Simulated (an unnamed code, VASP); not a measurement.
# LiC in two plane-wave programs

Aim: how closely do two programs agree when they are given the same cell, functional and k mesh? The cell comes out of the VASP series on this material, whose earlier steps may have relaxed, scaled or displaced it; both programs get it as it stands.

Program: the unnamed code. Level of theory: plane waves, with VASP 6.6.1 beside it; relaxation of cell and atoms at HSE06. Results are calculated unless marked as measured.

## Step 1: The structure

Symmetry: Immm, No. 71, orthorhombic system. The conventional cell has a = 3.600 Å, b = 4.801 Å, c = 5.331 Å, α = 90.00°, β = 90.00°, γ = 90.00°. Nearest to C lie 1 C at 1.25 Å and 6 Li at 2.18 to 2.36 Å. Nearest to Li lie 6 C at 2.18 to 2.36 Å. Farther neighbours are not listed.

## Step 2: unnamed code: relaxation of cell and atoms, HSE06

The unnamed code runs on its default PAW (the set named soft_2) files.

The relaxed volume is the usual yardstick between codes: its relative difference is about their pressure difference at one cell divided by the bulk modulus.

Input file input.yaml:

```yaml
crystal:
  lattice:
    - [-1.8000481136, 2.400333328, 2.6655894485]
    - [1.8000481136, -2.400333328, 2.6655894485]
    - [1.8000481136, 2.400333328, -2.6655894485]
  atoms:
    - { symbol: C, position: [0.8700592855, 0.0, 0.8700592855] }
    - { symbol: C, position: [0.1299407145, 0.0, 0.1299407145] }
    - { symbol: Li, position: [0.2620629383, 0.7620629383, 0.5] }
    - { symbol: Li, position: [0.7379370617, 0.2379370617, 0.5] }
hamiltonian:
  xc: { exchange: pbe, correlation: pbe, exx: { coeff: 0.25, omega: 0.2 } }
  pseudopotentials: { kind: paw }
kpoints:
  mp_grid: { grid: [5, 5, 5] }
scf:
  occupations: { method: gaussian, width: 0.03 }
relax:
  f_tol: 0.01
  max_steps: 60
  cell: { stress_tol: 0.05 }
output:
  forces: true
  stress: true
```

The run is started by

```
$ dft run input.yaml --threads 4 --pin off --max-ram 9216MiB --backend cpu --events-out ev --progress --plain --runs-dir out
```

Numbers of over 12 decimals in the logs are rounded to 6 here.

The program printed:

```text
Engine: dft, aarch64-unknown-linux-gnu
Pseudopotentials: kind: paw
Pseudopotential: C, paw, valence charge 4, recommended cutoff 420 eV (normal), C.paw
Pseudopotential: Li, paw, valence charge 3, recommended cutoff 420 eV (normal), Li.paw
Functional definition: unnamed
  parameter a_1 = 0.25
  parameter omega_1 = 0.2/angstrom
  exchange = pbe_x + (-a_1)*pbe_x_sr(omega_1) + a_1*exact_x_sr(omega_1)
  correlation = pbe_c
Crystal: 4 atoms, lattice volume = 46.069 Å³
Basis set: ecut = 420 eV, 891 PW (Γ), exchange–correlation on 54×54×54 points (8 copies of the dense FFT grid, shifted against one another)
Bands: 11, of which v1, the nominal top of the filled ones, is band 7 counted from 1 (6 counted from 0)
Symmetry: 8 space group operations
Space group: Immm (ITA 71), of the structure as read, at distance tolerance 3.6e-5 Å
k-points: 27 of 125
Non-local potential: C, projectors of the file, l = 0: 2, l = 1: 2, l = 2: 1
Non-local potential: Li, projectors of the file, l = 0: 3, l = 1: 2, l = 2: 1
PAW form: soft (Blöchl's): semilocal exchange-correlation on the pseudo side does not see the compensation charge
PAW frozen core: C, regenerated for the run's functional, and the local potential with it (the file was generated under x = pbe(κ = 0.804, μ = 0.219515), c = pbe(β = 0.066725))
PAW one-centre angular grid: C, 110 points (default); XC on 64 Gauss nodes
PAW one-centre angular grid: Li, 110 points (default); XC on 96 Gauss nodes
Initial density: superposition of atomic densities (neutral atoms: chi_scale 0, normalization atom), corrected by the library's trained network
Initial wavefunctions: pseudopotential atomic-orbital guess
Functional: x = pbe(κ = 0.804, μ = 0.219515), c = pbe(β = 0.066725), warm-up for x = pbe(κ = 0.804, μ = 0.219515) + 0.25 (exact − pbe) at short range (hse, ω = 0.2 Å⁻¹), c = pbe(β = 0.066725)
SCF iter   1: F=—  HF=-911.246400 eV  |F-HF|=—  |Δ(HF+E_count)|=         —  Δρ=1.37e-3  dr2=4.13e-4  ethr=1.77e-3  ⟨swp⟩=9.0  Hψ=1442  notcnv=0
preconditioner: auto → none  [insulator: Δε(μ)=3.423 eV  Ē_g=11.159 eV  σ=0.030 eV  W_gap=1.00  n_scr=12 (ndim 8)  ℏωp=17.3 eV  f_vac=0.011  D(μ)=0.00/eV (n_scr^D=0)]
SCF iter   2: F=—  HF=-911.249183 eV  |F-HF|=—  |Δ(HF+E_count)|=   2.78e-3  Δρ=6.07e-4  dr2=5.56e-5  ethr=2.95e-6  ⟨swp⟩=4.1  Hψ=819  notcnv=0  defer=13
SCF iter   3: F=—  HF=-911.250130 eV  |F-HF|=—  |Δ(HF+E_count)|=   9.46e-4  Δρ=1.59e-4  dr2=9.24e-6  ethr=3.97e-7  ⟨swp⟩=3.1  Hψ=677  notcnv=0  defer=2
iter 4 solved again at ethr=1.02e-9 eV; its pass at ethr=6.60e-8 eV (dr2=1.43e-7 eV) is discarded
SCF iter   4: F=—  HF=-911.250174 eV  |F-HF|=—  |Δ(HF+E_count)|=   4.42e-5  Δρ=2.61e-5  dr2=1.41e-7  ethr=1.02e-9  ⟨swp⟩=3.5  Hψ=1195  notcnv=0
SCF iter   5: F=—  HF=-911.250174 eV  |F-HF|=—  |Δ(HF+E_count)|=   4.38e-7  Δρ=4.21e-6  dr2=3.84e-9  ethr=1.01e-9  ⟨swp⟩=3.0  Hψ=602  notcnv=0
SCF iter   6: F=—  HF=-911.250174 eV  |F-HF|=—  |Δ(HF+E_count)|=   1.45e-8  Δρ=3.30e-7  dr2=4.74e-11  ethr=2.74e-11  ⟨swp⟩=3.0  Hψ=624  notcnv=0
SCF iter   7: F=-911.250174 eV  HF=-911.250174 eV  |F-HF|=3.41e-13  |Δ(HF+E_count)|=  9.60e-11  Δρ=4.10e-8  dr2=3.23e-13  ethr=1.00e-12  ⟨swp⟩=3.0  Hψ=591  notcnv=0
SCF 1 converged in 7 iterations: F = -911.250174 eV  dr2 = 3.23e-13
  greatest PAW one-centre occupation: 1.000 electrons in one spin orbital (limit 2), on the Li atom at site 3 (counted from 0), in its partial waves of l = 0
Initial density: handed on by an earlier stage of this run
Initial wavefunctions: those handed on with the density
Functional: x = pbe(κ = 0.804, μ = 0.219515) + 0.25 (exact − pbe) at short range (hse, ω = 0.2 Å⁻¹), c = pbe(β = 0.066725)
Exchange kernel: α = 0.2500, screened, ω = 0.2000 Å⁻¹, Wigner–Seitz truncation, v(0) = 1125.6971 eV·Å³, q-mesh 5×5×5, nearest image of the exchange supercell L = 18.00 Å, pair-density grid 18×18×18, without the augmentation charges, whose exchange is taken in its separable form by FFT convolution over the k-point mesh (sized by the pseudopotential files, 24×20×27 at the most), smooth part of the exact exchange by density-matrix convolution
Frozen-core exchange: fock
iter 1 solved again at ethr=3.49e-5 eV; its pass at ethr=1.00e-1 eV (dr2=4.89e-3 eV) is discarded
SCF iter   1: F=—  HF=-911.407900 eV  |F-HF|=—  |Δ(HF+E_count)|=         —  Δρ=5.23e-3  dr2=6.54e-3  ethr=3.49e-5  ⟨swp⟩=4.8  Hψ=1662  notcnv=0
preconditioner: auto → none  [insulator: Δε(μ)=4.707 eV  Ē_g=12.965 eV  σ=0.030 eV  W_gap=1.00  n_scr=12 (ndim 8)  ℏωp=17.3 eV  f_vac=0.010  D(μ)=0.00/eV (n_scr^D=0)]
SCF iter   2: F=—  HF=-911.405597 eV  |F-HF|=—  |Δ(HF+E_count)|=   2.30e-3  Δρ=1.97e-3  dr2=1.01e-3  ethr=3.49e-5  ⟨swp⟩=3.0  Hψ=732  notcnv=0
SCF iter   3: F=—  HF=-911.408374 eV  |F-HF|=—  |Δ(HF+E_count)|=   2.78e-3  Δρ=9.08e-4  dr2=1.77e-4  ethr=5.63e-6  ⟨swp⟩=3.1  Hψ=704  notcnv=0  defer=1
SCF iter   4: F=—  HF=-911.408324 eV  |F-HF|=—  |Δ(HF+E_count)|=   4.99e-5  Δρ=1.75e-4  dr2=1.04e-5  ethr=1.21e-6  ⟨swp⟩=2.1  Hψ=498  notcnv=0
SCF iter   5: F=—  HF=-911.408357 eV  |F-HF|=—  |Δ(HF+E_count)|=   3.30e-5  Δρ=7.19e-5  dr2=1.56e-6  ethr=4.85e-8  ⟨swp⟩=3.1  Hψ=676  notcnv=0
SCF iter   6: F=-911.408358 eV  HF=-911.408357 eV  |F-HF|=7.25e-7  |Δ(HF+E_count)|=   2.95e-7  Δρ=9.62e-6  dr2=1.86e-7  ethr=1.00e-8  ⟨swp⟩=3.0  Hψ=548  notcnv=0
[...]
SCF 3 converged in 5 iterations: F = -911.408449 eV  dr2 = 2.81e-11
  Residual-converged pass: ⟨swp⟩=3.0  Hψ=607  notcnv=0  max |occ|·‖R‖ = 1.3e-7 eV (tolerance 1.3e-7 eV)  dr2=2.78e-11  dr2_onsite=1.17e-12  max |Δocc| = 0.0e0
hybrid outer 2: dexx = +1.059e-7 eV, tail = 2.50e-9 eV, Δε = 9.16e-4 eV (about 1.77e-5 eV left of the loop's levels), ΔF = 9.52e-4 eV/Å (tail 2.03e-4)
Exchange kernel: α = 0.2500, screened, ω = 0.2000 Å⁻¹, Wigner–Seitz truncation, v(0) = 1125.6971 eV·Å³, q-mesh 5×5×5, nearest image of the exchange supercell L = 18.00 Å, pair-density grid 18×18×18, without the augmentation charges, whose exchange is taken in its separable form by FFT convolution over the k-point mesh (sized by the pseudopotential files, 24×20×27 at the most), smooth part of the exact exchange by density-matrix convolution
Frozen-core exchange: fock
SCF iter   1: F=—  HF=-911.408449 eV  |F-HF|=—  |Δ(HF+E_count)|=         —  Δρ=1.02e-6  dr2=1.62e-10  ethr=8.92e-11  ⟨swp⟩=7.0  Hψ=1027  notcnv=0
SCF iter   2: F=-911.408449 eV  HF=-911.408449 eV  |F-HF|=1.48e-12  |Δ(HF+E_count)|=  4.02e-11  Δρ=1.95e-7  dr2=1.01e-11  ethr=1.04e-12  ⟨swp⟩=3.4  Hψ=561  notcnv=0
SCF 4 converged in 2 iterations: F = -911.408449 eV  dr2 = 1.01e-11
  Residual-converged pass: ⟨swp⟩=3.0  Hψ=619  notcnv=0  max |occ|·‖R‖ = 1.3e-7 eV (tolerance 1.3e-7 eV)  dr2=1.02e-11  dr2_onsite=1.26e-12  max |Δocc| = 0.0e0
hybrid outer 3: dexx = +5.814e-11 eV, tail = 2.34e-11 eV, Δε = 2.07e-5 eV (about 2.02e-6 eV left of the loop's levels), ΔF = 1.32e-4 eV/Å (tail 5.28e-5)
relax step   1: F+E_penalty+E_count = -911.40844879 eV  Δ(F+E_penalty+E_count) = +0.000e0 eV  max|allowed force component| = 1.420e-1 eV/Å  Δτ_max = 0.0000 Å  P = +0.112 GPa  Ω = 46.069 Å³  (20 SCF iters, accepted)
[...]
relax step   2: F+E_penalty+E_count = -911.40859896 eV  Δ(F+E_penalty+E_count) = -1.502e-4 eV  max|allowed force component| = 1.106e-2 eV/Å  Δτ_max = 0.0012 Å  P = +0.106 GPa  Ω = 46.245 Å³  energy of the carried Pulay correction = -1.949e-4 eV  (13 SCF iters, accepted)
[...]
relax step   3: F+E_penalty+E_count = -911.40852004 eV  Δ(F+E_penalty+E_count) = +7.893e-5 eV  max|allowed force component| = 6.379e-3 eV/Å  Δτ_max = 0.0004 Å  P = +0.015 GPa  Ω = 46.361 Å³  energy of the carried Pulay correction = -3.223e-4 eV  (10 SCF iters, accepted)
[...]
relax step   4: F+E_penalty+E_count = -911.40884474 eV  Δ(F+E_penalty+E_count) = -3.247e-4 eV  max|allowed force component| = 5.911e-3 eV/Å  Δτ_max = 0.0000 Å  P = +0.027 GPa  Ω = 46.361 Å³  stress off target by 3.94e-2 GPa  SCF on the basis re-selected at this cell (its energy is not comparable with the rows above)  (6 SCF iters)
basis re-selected at this cell: Δ(F+E_penalty+E_count) = -3.247e-4 eV, ΔP = +0.012 GPa vs the last step (what re-selecting the basis moved, of the pressure what is left beyond the Pulay correction that the steps carried, after the strain that the cell walked since its last selection, with what the two solves' SCF thresholds leave and, on support functions, any second-order correction that the steps lacked; it is no m [...]
hybrid SCF converged: 2 outer / 6 inner (+0 warm-up), last move |dexx| = 5.91e-12 eV, tail = 6.38e-12 eV
Stability not checked: this state was not tested for a lower state beside it, because the functional holds exact exchange (a hybrid, or Hartree-Fock), whose exchange loop this test does not read (fock_operator; see scf.lower_state_search)
Free energy (F): -911.408845 eV
Frozen-core exchange: fock
Harris-Foulkes:  -911.408845 eV  (|F-HF|=1.07e-10)
Internal energy: -911.408845 eV  (E = F + TS)
E sigma→0 (E₀):  -911.408845 eV
Fermi energy:    2.522188 eV
--- Per-component energies (eV) ---
  E_band       = -221.364186
  E_kinetic    = 218.326923
  E_local      = -529.750348  (includes V_loc(G=0)·N_el)
  E_nonlocal   = -10.706247
  E_hartree    = 155.642424
  E_xc         = -94.757243
  E_vxc        = -116.863490  (∫ρ·V_xc dr)
  E_exx        = -40.402246  (= α·E_x^exact, valence–valence)
  E_paw        = -221.685604  (= ΣΔE_a)
  E_vpaw       = -12.851403  (= ΣTr[D̂ρ^β])
  E_aug_tail   = 0.000030  (compensation charges beyond the density's cutoff)
  E_ewald      = -388.042077
  E_core_change = -0.034457  (= ΣΔE_core)
  E_smearing   = -0.000000  (= −TS)
  E_closure    = 0.000000  (closes the sum)
  Σ components = -911.408845   (vs F -911.408845, Δ=0.00e0)
--- Forces (eV/Å), atoms counted from 1 ---
  atom   1  C      0.00000000    -0.00591120    -0.00000000
  atom   2  C      0.00000000     0.00591120     0.00000000
  atom   3  Li     0.00000000    -0.00000000    -0.00063805
  atom   4  Li     0.00000000     0.00000000     0.00063805
  max |Σ_I F_I| component: 0.00e0 eV/Å
--- Stress (GPa, compression-positive) ---
        0.027630       0.000000       0.000000
        0.000000       0.039426      -0.000000
        0.000000      -0.000000       0.014627
  P = ⅓ Tr σ = 0.0272 GPa (0.272 kbar)
--- Band table (eV; the first three rows and the last of 27) ---
  k-point 0: bands = ["-45.7327", "-45.6836", "-13.3096", "-2.1811", "-1.9240", "0.0294", "0.1347", "4.9097", "8.4785"]
  k-point 1: bands = ["-45.7289", "-45.6858", "-13.1910", "-3.0106", "-1.1628", "-0.4487", "-0.2935", "5.7539", "7.0286"]
  k-point 2: bands = ["-45.7226", "-45.6895", "-12.9876", "-3.4504", "-1.6440", "-1.0522", "-0.1032", "5.2137", "7.0969"]
  k-point 26: bands = ["-45.7145", "-45.6977", "-12.9297", "-3.8667", "-1.7767", "-1.4485", "-0.6407", "8.7086", "8.7826"]
  guard bands above this table: 2 of the run's 11 bands. The solve was not asked for them (output.publish_guard_bands: true or output.eigenvalues: true publishes all)
--- Relaxed structure (3 steps of the walk, 3 accepted, 1 SCFs on fresh bases) ---
  F+E_penalty+E_count = -911.40884474 eV   max|allowed force component| = 5.911e-3 eV/Å   (the final SCF, on the basis selected at the relaxed cell)
  cell:  # Å, volume = 46.3610 Å³
    - [-1.805495, 2.403493, 2.670875]
    - [1.805495, -2.403493, 2.670875]
    - [1.805495, 2.403493, -2.670875]
  atoms:
    - { symbol: C, position: [0.870385, 0, 0.870385] }
    - { symbol: C, position: [0.129615, 0, 0.129615] }
    - { symbol: Li, position: [0.262037, 0.762037, 0.5] }
    - { symbol: Li, position: [0.737963, 0.237963, 0.5] }
```

Run time: 20 s. Hardware: 4 threads of Arm Neoverse V2, shared host; peak memory 0.93 GiB; 74 s of CPU time.

## Step 3: VASP: relaxation of cell and atoms, HSE06

The same cell, functional, mesh and smearing now go to VASP, with its own data sets and cutoff.

Lines of VASP's logs that name or quote its potential files are left out.

Input file INCAR:

```
SYSTEM = LiC
PREC = Accurate
ENCUT = 650
EDIFF = 1E-06
NELM = 100
ISMEAR = 0
SIGMA = 0.03
LREAL = .FALSE.
ALGO = Normal
LHFCALC = .TRUE.
AEXX = 0.25
GGA = PE
HFSCREEN = 0.2
LASPH = .TRUE.
NBANDS = 13
PRECFOCK = Fast
LORBIT = 11
LWAVE = .FALSE.
LCHARG = .FALSE.
KPAR = 4
IBRION = 2
NSW = 50
ISIF = 3
EDIFFG = -0.004
```

Input file POSCAR:

```
LiC
1.0
   -1.8000481136      2.4003333280      2.6655894485
    1.8000481136     -2.4003333280      2.6655894485
    1.8000481136      2.4003333280     -2.6655894485
C Li
2 2
Direct
    0.8700592855      0.0000000000      0.8700592855
    0.1299407145      0.0000000000      0.1299407145
    0.2620629383      0.7620629383      0.5000000000
    0.7379370617      0.2379370617      0.5000000000
```

Input file KPOINTS:

```
Automatic mesh
0
Gamma
5 5 5
0 0 0
```

The projector-augmented-wave data sets are C and Li_sv (PBE family, release 64).

The run is started by

```
$ mpirun -np 4 vasp_std
```

The program printed:

```text
[banner, memory and clock lines left out]
running    4 mpi-ranks, on    1 nodes
 distrk:  each k-point on    1 cores,    4 groups
 distr:  one band on    1 cores,    1 groups

 POSCAR found type information on POSCAR C Li
 POSCAR found :  2 types and       4 ions
 LDA part: xc-table for (Slater+PW92), standard interpolation
 found WAVECAR, reading the header
 POSCAR, INCAR and KPOINTS ok, starting setup
 FFT: planning ... GRIDC
 FFT: planning ... GRID_SOFT
 FFT: planning ... GRID
 reading WAVECAR
 the WAVECAR file was read successfully
 initial charge from wavefunction
 entering main loop
       N       E                     dE             d eps       ncg     rms          rms(c)
DAV:   1    -0.252050917953E+02   -0.25205E+02   -0.43007E-01   742   0.614E+00    0.557E-01
DAV:   2    -0.252127214855E+02   -0.76297E-02   -0.51489E-02  1056   0.197E+00    0.407E-01
DAV:   3    -0.252114040440E+02    0.13174E-02   -0.14489E-03   993   0.334E-01    0.250E-01
DAV:   4    -0.252109564640E+02    0.44758E-03   -0.31784E-04   934   0.139E-01    0.147E-01
DAV:   5    -0.252108448758E+02    0.11159E-03   -0.17397E-04  1180   0.865E-02    0.824E-02
DAV:   6    -0.252108208242E+02    0.24052E-04   -0.32220E-05  1315   0.442E-02    0.462E-02
DAV:   7    -0.252108174074E+02    0.34168E-05   -0.92547E-06  1150   0.254E-02    0.260E-02
DAV:   8    -0.252108183459E+02   -0.93850E-06   -0.33549E-06   849   0.159E-02
   1 F= -.25210818E+02 E0= -.25210818E+02  d E =-.252108E+02
 curvature:   0.00 expect dE= 0.000E+00 dE for cont linesearch  0.000E+00
 trial: gam= 0.00000 g(F)=  0.137E-05 g(S)=  0.157E-05 ort = 0.000E+00 (trialstep = 0.100E+01)
 search vector abs. value=  0.294E-05
 reached required accuracy - stopping structural energy minimisation
```

[end of part 1 of 2]

[Lines on the potential files, build, host, timing and source positions are cut from VASP's logs without a mark.]

[Logs are printed without paths, hosts, clocks, repeated set-up lines and the standing remarks that a program may print on its own settings, such as how far it seeks lower states.]

[Hosts, paths, dates, database ids (printed as entryN), source tags and the programs' standing remarks are cut or masked in the printed files.]
